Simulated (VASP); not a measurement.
# NbRu3 (Pm-3m) in VASP: single point with r2SCAN

Aim: the single point of NbRu3 with r2SCAN.

Program: VASP 6.6.1. These are calculated values, not measurements. Logs are shortened: lines on timing, memory, paths and dates and some standing lists are left out, and cuts for length are marked.

**1. The cell of the first run**

The structure is cubic, space group Pm-3m (No. 221). Conventional cell: a = 3.888 Å, b = 3.888 Å, c = 3.888 Å, α = 90.00°, β = 90.00°, γ = 90.00°. Within 3.6 Å of Nb (site symmetry m-3m) lie 12 Ru at 2.75 Å. Ru (site symmetry 4/mmm) has 4 Nb at 2.75 Å and 8 Ru at 2.75 Å within 3.6 Å.

**2. Single point, r2SCAN**

File POSCAR:

```
NbRu3
1.0
    3.8878234500      0.0000000000      0.0000000000
    0.0000000000      3.8878234500      0.0000000000
    0.0000000000      0.0000000000      3.8878234500
Nb Ru
1 3
Direct
    0.0000000000      0.0000000000      0.0000000000
    0.0000000000      0.5000000000      0.5000000000
    0.5000000000      0.0000000000      0.5000000000
    0.5000000000      0.5000000000      0.0000000000
```

File INCAR.step1:

```
ALGO     = Normal         # electronic algorithm
EDIFF    = 1E-4           # SCF threshold, eV
ENCUT    = 520            # plane-wave cutoff, eV
GGA      = PE             # functional
ISMEAR   = 0              # smearing method
LASPH    = T              # aspherical terms in the spheres
LCHARG   = F              # write CHGCAR
LREAL    = F              # projectors in reciprocal space
LWAVE    = T              # write WAVECAR
NBANDS   = 36             # bands
NELM     = 60             # most SCF steps
PREC     = Accurate       # precision mode
SIGMA    = 0.0105         # smearing width, eV
```

File INCAR.step2:

```
ALGO     = Normal         # electronic algorithm
EDIFF    = 1E-6           # SCF threshold, eV
ENCUT    = 520            # plane-wave cutoff, eV
ISIF     = 2              # what is computed and relaxed
ISMEAR   = 0              # smearing method
ISTART   = 1            
LASPH    = T              # aspherical terms in the spheres
LCHARG   = T              # write CHGCAR
LELF     = T              # ELF
LMIXTAU  = T            
LREAL    = F              # projectors in reciprocal space
LVHAR    = T            
LWAVE    = F              # write WAVECAR
METAGGA  = R2SCAN         # meta-GGA
NBANDS   = 36             # bands
NELM     = 60             # most SCF steps
PREC     = Accurate       # precision mode
SIGMA    = 0.0105         # smearing width, eV
```

File KPOINTS:

```
k-points
0
Gamma
  7 7 7
```

Potentials or basis: VASP PAW PBE potentials, release 64 (Nb_sv, Ru_pv).

Launch:

```console
$ cat potpaw_PBE.64/Nb_sv/POTCAR potpaw_PBE.64/Ru_pv/POTCAR > POTCAR
$ cp INCAR.step1 INCAR
$ mpirun -np 1 vasp_std > vasp.out
$ cp INCAR.step2 INCAR
$ mpirun -np 1 vasp_std > vasp.out
```

OUTCAR:

```text
EDIFF = 1E-6
   ENCUT = 520
   ISIF = 2
   ISMEAR = 0
   ISTART = 1
   LASPH = T
   LREAL = F
   METAGGA = R2SCAN
   NELM = 60
   PREC = Accurate

 ion  position               nearest neighbor table
   1  0.000  0.000  0.000-   2 2.75   3 2.75   4 2.75   2 2.75   3 2.75   2 2.75   4 2.75   2 2.75
                             3 2.75   4 2.75   3 2.75   4 2.75
   2  0.000  0.500  0.500-   1 2.75   3 2.75   4 2.75   1 2.75   4 2.75   1 2.75   3 2.75   1 2.75
                             3 2.75   4 2.75   4 2.75   3 2.75
   3  0.500  0.000  0.500-   1 2.75   2 2.75   4 2.75   1 2.75   4 2.75   2 2.75   4 2.75   4 2.75
                             1 2.75   2 2.75   1 2.75   2 2.75
   4  0.500  0.500  0.000-   1 2.75   2 2.75   3 2.75   2 2.75   3 2.75   1 2.75   3 2.75   3 2.75
                             1 2.75   2 2.75   2 2.75   1 2.75

  LATTYP: Found a simple cubic cell.
 ALAT       =     3.8878234500

  Lattice vectors:

 A1 = (   3.8878234500,   0.0000000000,   0.0000000000)
 A2 = (   0.0000000000,   3.8878234500,   0.0000000000)
 A3 = (   0.0000000000,   0.0000000000,   3.8878234500)

Analysis of symmetry for initial positions (statically):
=====================================================================
 Subroutine PRICEL returns:
 Original cell was already a primitive cell.

 Routine SETGRP: Setting up the symmetry group for a
 simple cubic supercell.

 Subroutine GETGRP returns: Found 48 space group operations
 (whereof 48 operations were pure point group operations)
 out of a pool of 48 trial point group operations.

The static configuration has the point symmetry O_h .

Analysis of symmetry for dynamics (positions and initial velocities):
=====================================================================
 Subroutine PRICEL returns:
 Original cell was already a primitive cell.

 Routine SETGRP: Setting up the symmetry group for a
 simple cubic supercell.

 Subroutine GETGRP returns: Found 48 space group operations
 (whereof 48 operations were pure point group operations)
 out of a pool of 48 trial point group operations.

The dynamic configuration has the point symmetry O_h .

 Subroutine INISYM returns: Found 48 space group operations
 (whereof 48 operations are pure point group operations),
 and found     1 'primitive' translations

----------------------------------------------------------------------------------------
[... 91 lines left out ...]
   NELM   =     60;   NELMIN=  2; NELMDL=  0     # of ELM steps
   EDIFF  = 0.1E-05   stopping-criterion for ELM
   LREAL  =      F    real-space projection
   EDIFFG = 0.1E-04   stopping-criterion for IOM
   NSW    =      0    number of steps for IOM
   IBRION =     -1    ionic relax: 0-MD 1-quasi-New 2-CG
   NFREE  =      0    steps in history (QN), initial steepest desc. (CG)
   ISIF   =      2    stress and relaxation
   ISYM   =      2    0-nonsym 1-usesym 2-fastsym
   POTIM  = 0.5000    time-step for ionic-motion
   TEBEG  =    0.0;   TEEND  =   0.0 temperature during run
   PSTRESS=    0.0 pullay stress
   NELECT =      55.0000    total number of electrons
   NUPDOWN=      -1.0000    fix difference up-down
   EMIN   =  10.00;   EMAX   =-10.00  energy-range for DOS
   EFERMI =   0.00;   METHOD = LEGACY
   ISMEAR =     0;   SIGMA  =   0.01  broadening in eV -4-tet -1-fermi 0-gaus
   EFERMI_NEDOS =   21; number of points for ismear=-14 and -15
   IALGO  =     38    algorithm
   IMIX   =      4    mixing-type and parameters
     AMIX     =   0.40;   BMIX     =  1.00
     AMIX_MAG =   1.60;   BMIX_MAG =  1.00
  volume/ion in A,a.u.               =      14.69        99.14
  Fermi-wavevector in a.u.,A,eV,Ry     =   1.601361  3.026133 34.890187  2.564356
  Thomas-Fermi vector in A             =   2.698351
   LORBIT       =      0    0 simple, 1 ext, 2 COOP (PROOUT), +10 PAW based schemes
   METAGGA = R2SCAN    functional components
   LHFCALC =     F    Hartree Fock is set to
   AEXX    =    0.0000 exact exchange contribution
   IVDW    =     0    specifies the selected vdW correction
   LEPSILON=     F    determine dielectric tensor
   LRPA    =     F    only Hartree local field effects (RPA)
 non-spin polarized calculation
 Gauss-broadening in eV      SIGMA  =   0.01
  energy-cutoff  :      520.00
  volume of cell :       58.77
 maximum number of plane-waves:      1592
 NGX is ok and might be reduce to    30
   NGX = 15   NGY = 15   NGZ = 15

 number of electron      55.0000000 magnetization

 Free energy of the ion-electron system (eV)
  ---------------------------------------------------
  ext. energy  EPLUGINS =         0.00000000
  ---------------------------------------------------
  free energy    TOTEN  =      -101.75986776 eV

  energy without entropy =     -101.75884424  energy(sigma->0) =     -101.75935600

 E-fermi :  12.0918     XC(G=0): -14.8550

 val. band max:       12.0903671334   @ k =   0.1429   0.1429   0.1429
 cond. band min:      12.0994582074   @ k =   0.4286   0.2857   0.1429
 fundamental gap:      0.0090910740
 Fermi energy:        12.0918380492

 k-point     1 :       0.0000    0.0000    0.0000
  band No.  band energies     occupation
      1     -44.6356      2.00000
      2     -32.0854      2.00000
      3     -32.0854      2.00000
      4     -32.0854      2.00000
      5     -31.6651      2.00000
      6     -31.6651      2.00000
[... 769 lines left out ...]
     35      16.2310      0.00000
     36      16.3758      0.00000

------------------------ aborting loop because EDIFF is reached ----------------------------------------

  FORCE on cell =-STRESS in cart. coord.  units (eV):
  Direction    XX          YY          ZZ          XY          YZ          ZX
  --------------------------------------------------------------------------------------
  -------------------------------------------------------------------------------------
  Total       -1.0469792     -1.0469792     -1.0469792      0.0000000     -0.0000000      0.0000000
  in kB      -28.5449319    -28.5449319    -28.5449319      0.0000000     -0.0000000      0.0000000
  external PRESSURE =     -28.5449319 kB  Pullay stress =       0.0000000 kB

 VOLUME and BASIS-vectors are now :
 -----------------------------------------------------------------------------
  energy-cutoff  :      520.00
  volume of cell :       58.77
      direct lattice vectors                 reciprocal lattice vectors
     3.887823450  0.000000000  0.000000000     0.257213326  0.000000000  0.000000000
     0.000000000  3.887823450  0.000000000     0.000000000  0.257213326  0.000000000
     0.000000000  0.000000000  3.887823450     0.000000000  0.000000000  0.257213326

 POSITION                                       TOTAL-FORCE (eV/Angst)
 -----------------------------------------------------------------------------------
      0.00000      0.00000      0.00000         0.000000      0.000000      0.000000
      0.00000      1.94391      1.94391         0.000000      0.000000      0.000000
      1.94391      0.00000      1.94391         0.000000      0.000000      0.000000
      1.94391      1.94391      0.00000         0.000000      0.000000      0.000000
 -----------------------------------------------------------------------------------
    total drift:                                0.000000      0.000000     -0.000000

  FREE ENERGIE OF THE ION-ELECTRON SYSTEM (eV)
  ---------------------------------------------------
  free  energy   TOTEN  =      -101.7598677592 eV

  energy  without entropy=     -101.7588442372  energy(sigma->0) =     -101.75935600
```

OSZICAR.step1:

```text
N       E                     dE             d eps       ncg     rms          rms(c)
DAV:   1     0.674919732578E+03    0.67492E+03   -0.32394E+04  1440   0.166E+03
DAV:   2    -0.140360855418E+02   -0.68896E+03   -0.67368E+03  1556   0.564E+02
DAV:   3    -0.394271302232E+02   -0.25391E+02   -0.24075E+02  2104   0.105E+02
DAV:   4    -0.408072339377E+02   -0.13801E+01   -0.13686E+01  2152   0.194E+01
DAV:   5    -0.408373507377E+02   -0.30117E-01   -0.30099E-01  1976   0.273E+00    0.201E+01
DAV:   6    -0.387332787436E+02    0.21041E+01   -0.57779E+00  1644   0.171E+01    0.547E+00
DAV:   7    -0.386353504959E+02    0.97928E-01   -0.20027E+00  2504   0.793E+00    0.383E+00
DAV:   8    -0.384797219399E+02    0.15563E+00   -0.64675E-01  1948   0.474E+00    0.143E+00
DAV:   9    -0.384816653687E+02   -0.19434E-02   -0.43191E-02  1640   0.142E+00    0.381E-01
DAV:  10    -0.384821486610E+02   -0.48329E-03   -0.49169E-03  2304   0.439E-01    0.935E-02
DAV:  11    -0.384821572217E+02   -0.85608E-05   -0.26585E-04  1408   0.104E-01
   1 F= -.38482157E+02 E0= -.38481722E+02  d E =-.869752E-03
```

It used 280 s of CPU time on 1 thread of AMD EPYC 7R13 Processor (Zen 3) (shared host).

Results:

| Property | Result |
| --- | --- |
| Free energy | -101.7599 eV |
| Pressure | -2.9 GPa |
| Band gap on the k mesh | zero (an odd number of electrons rules out a gap without spin polarisation) |

Caveat: the PAW data sets were made with another functional, which shifts forces and pressure a little.
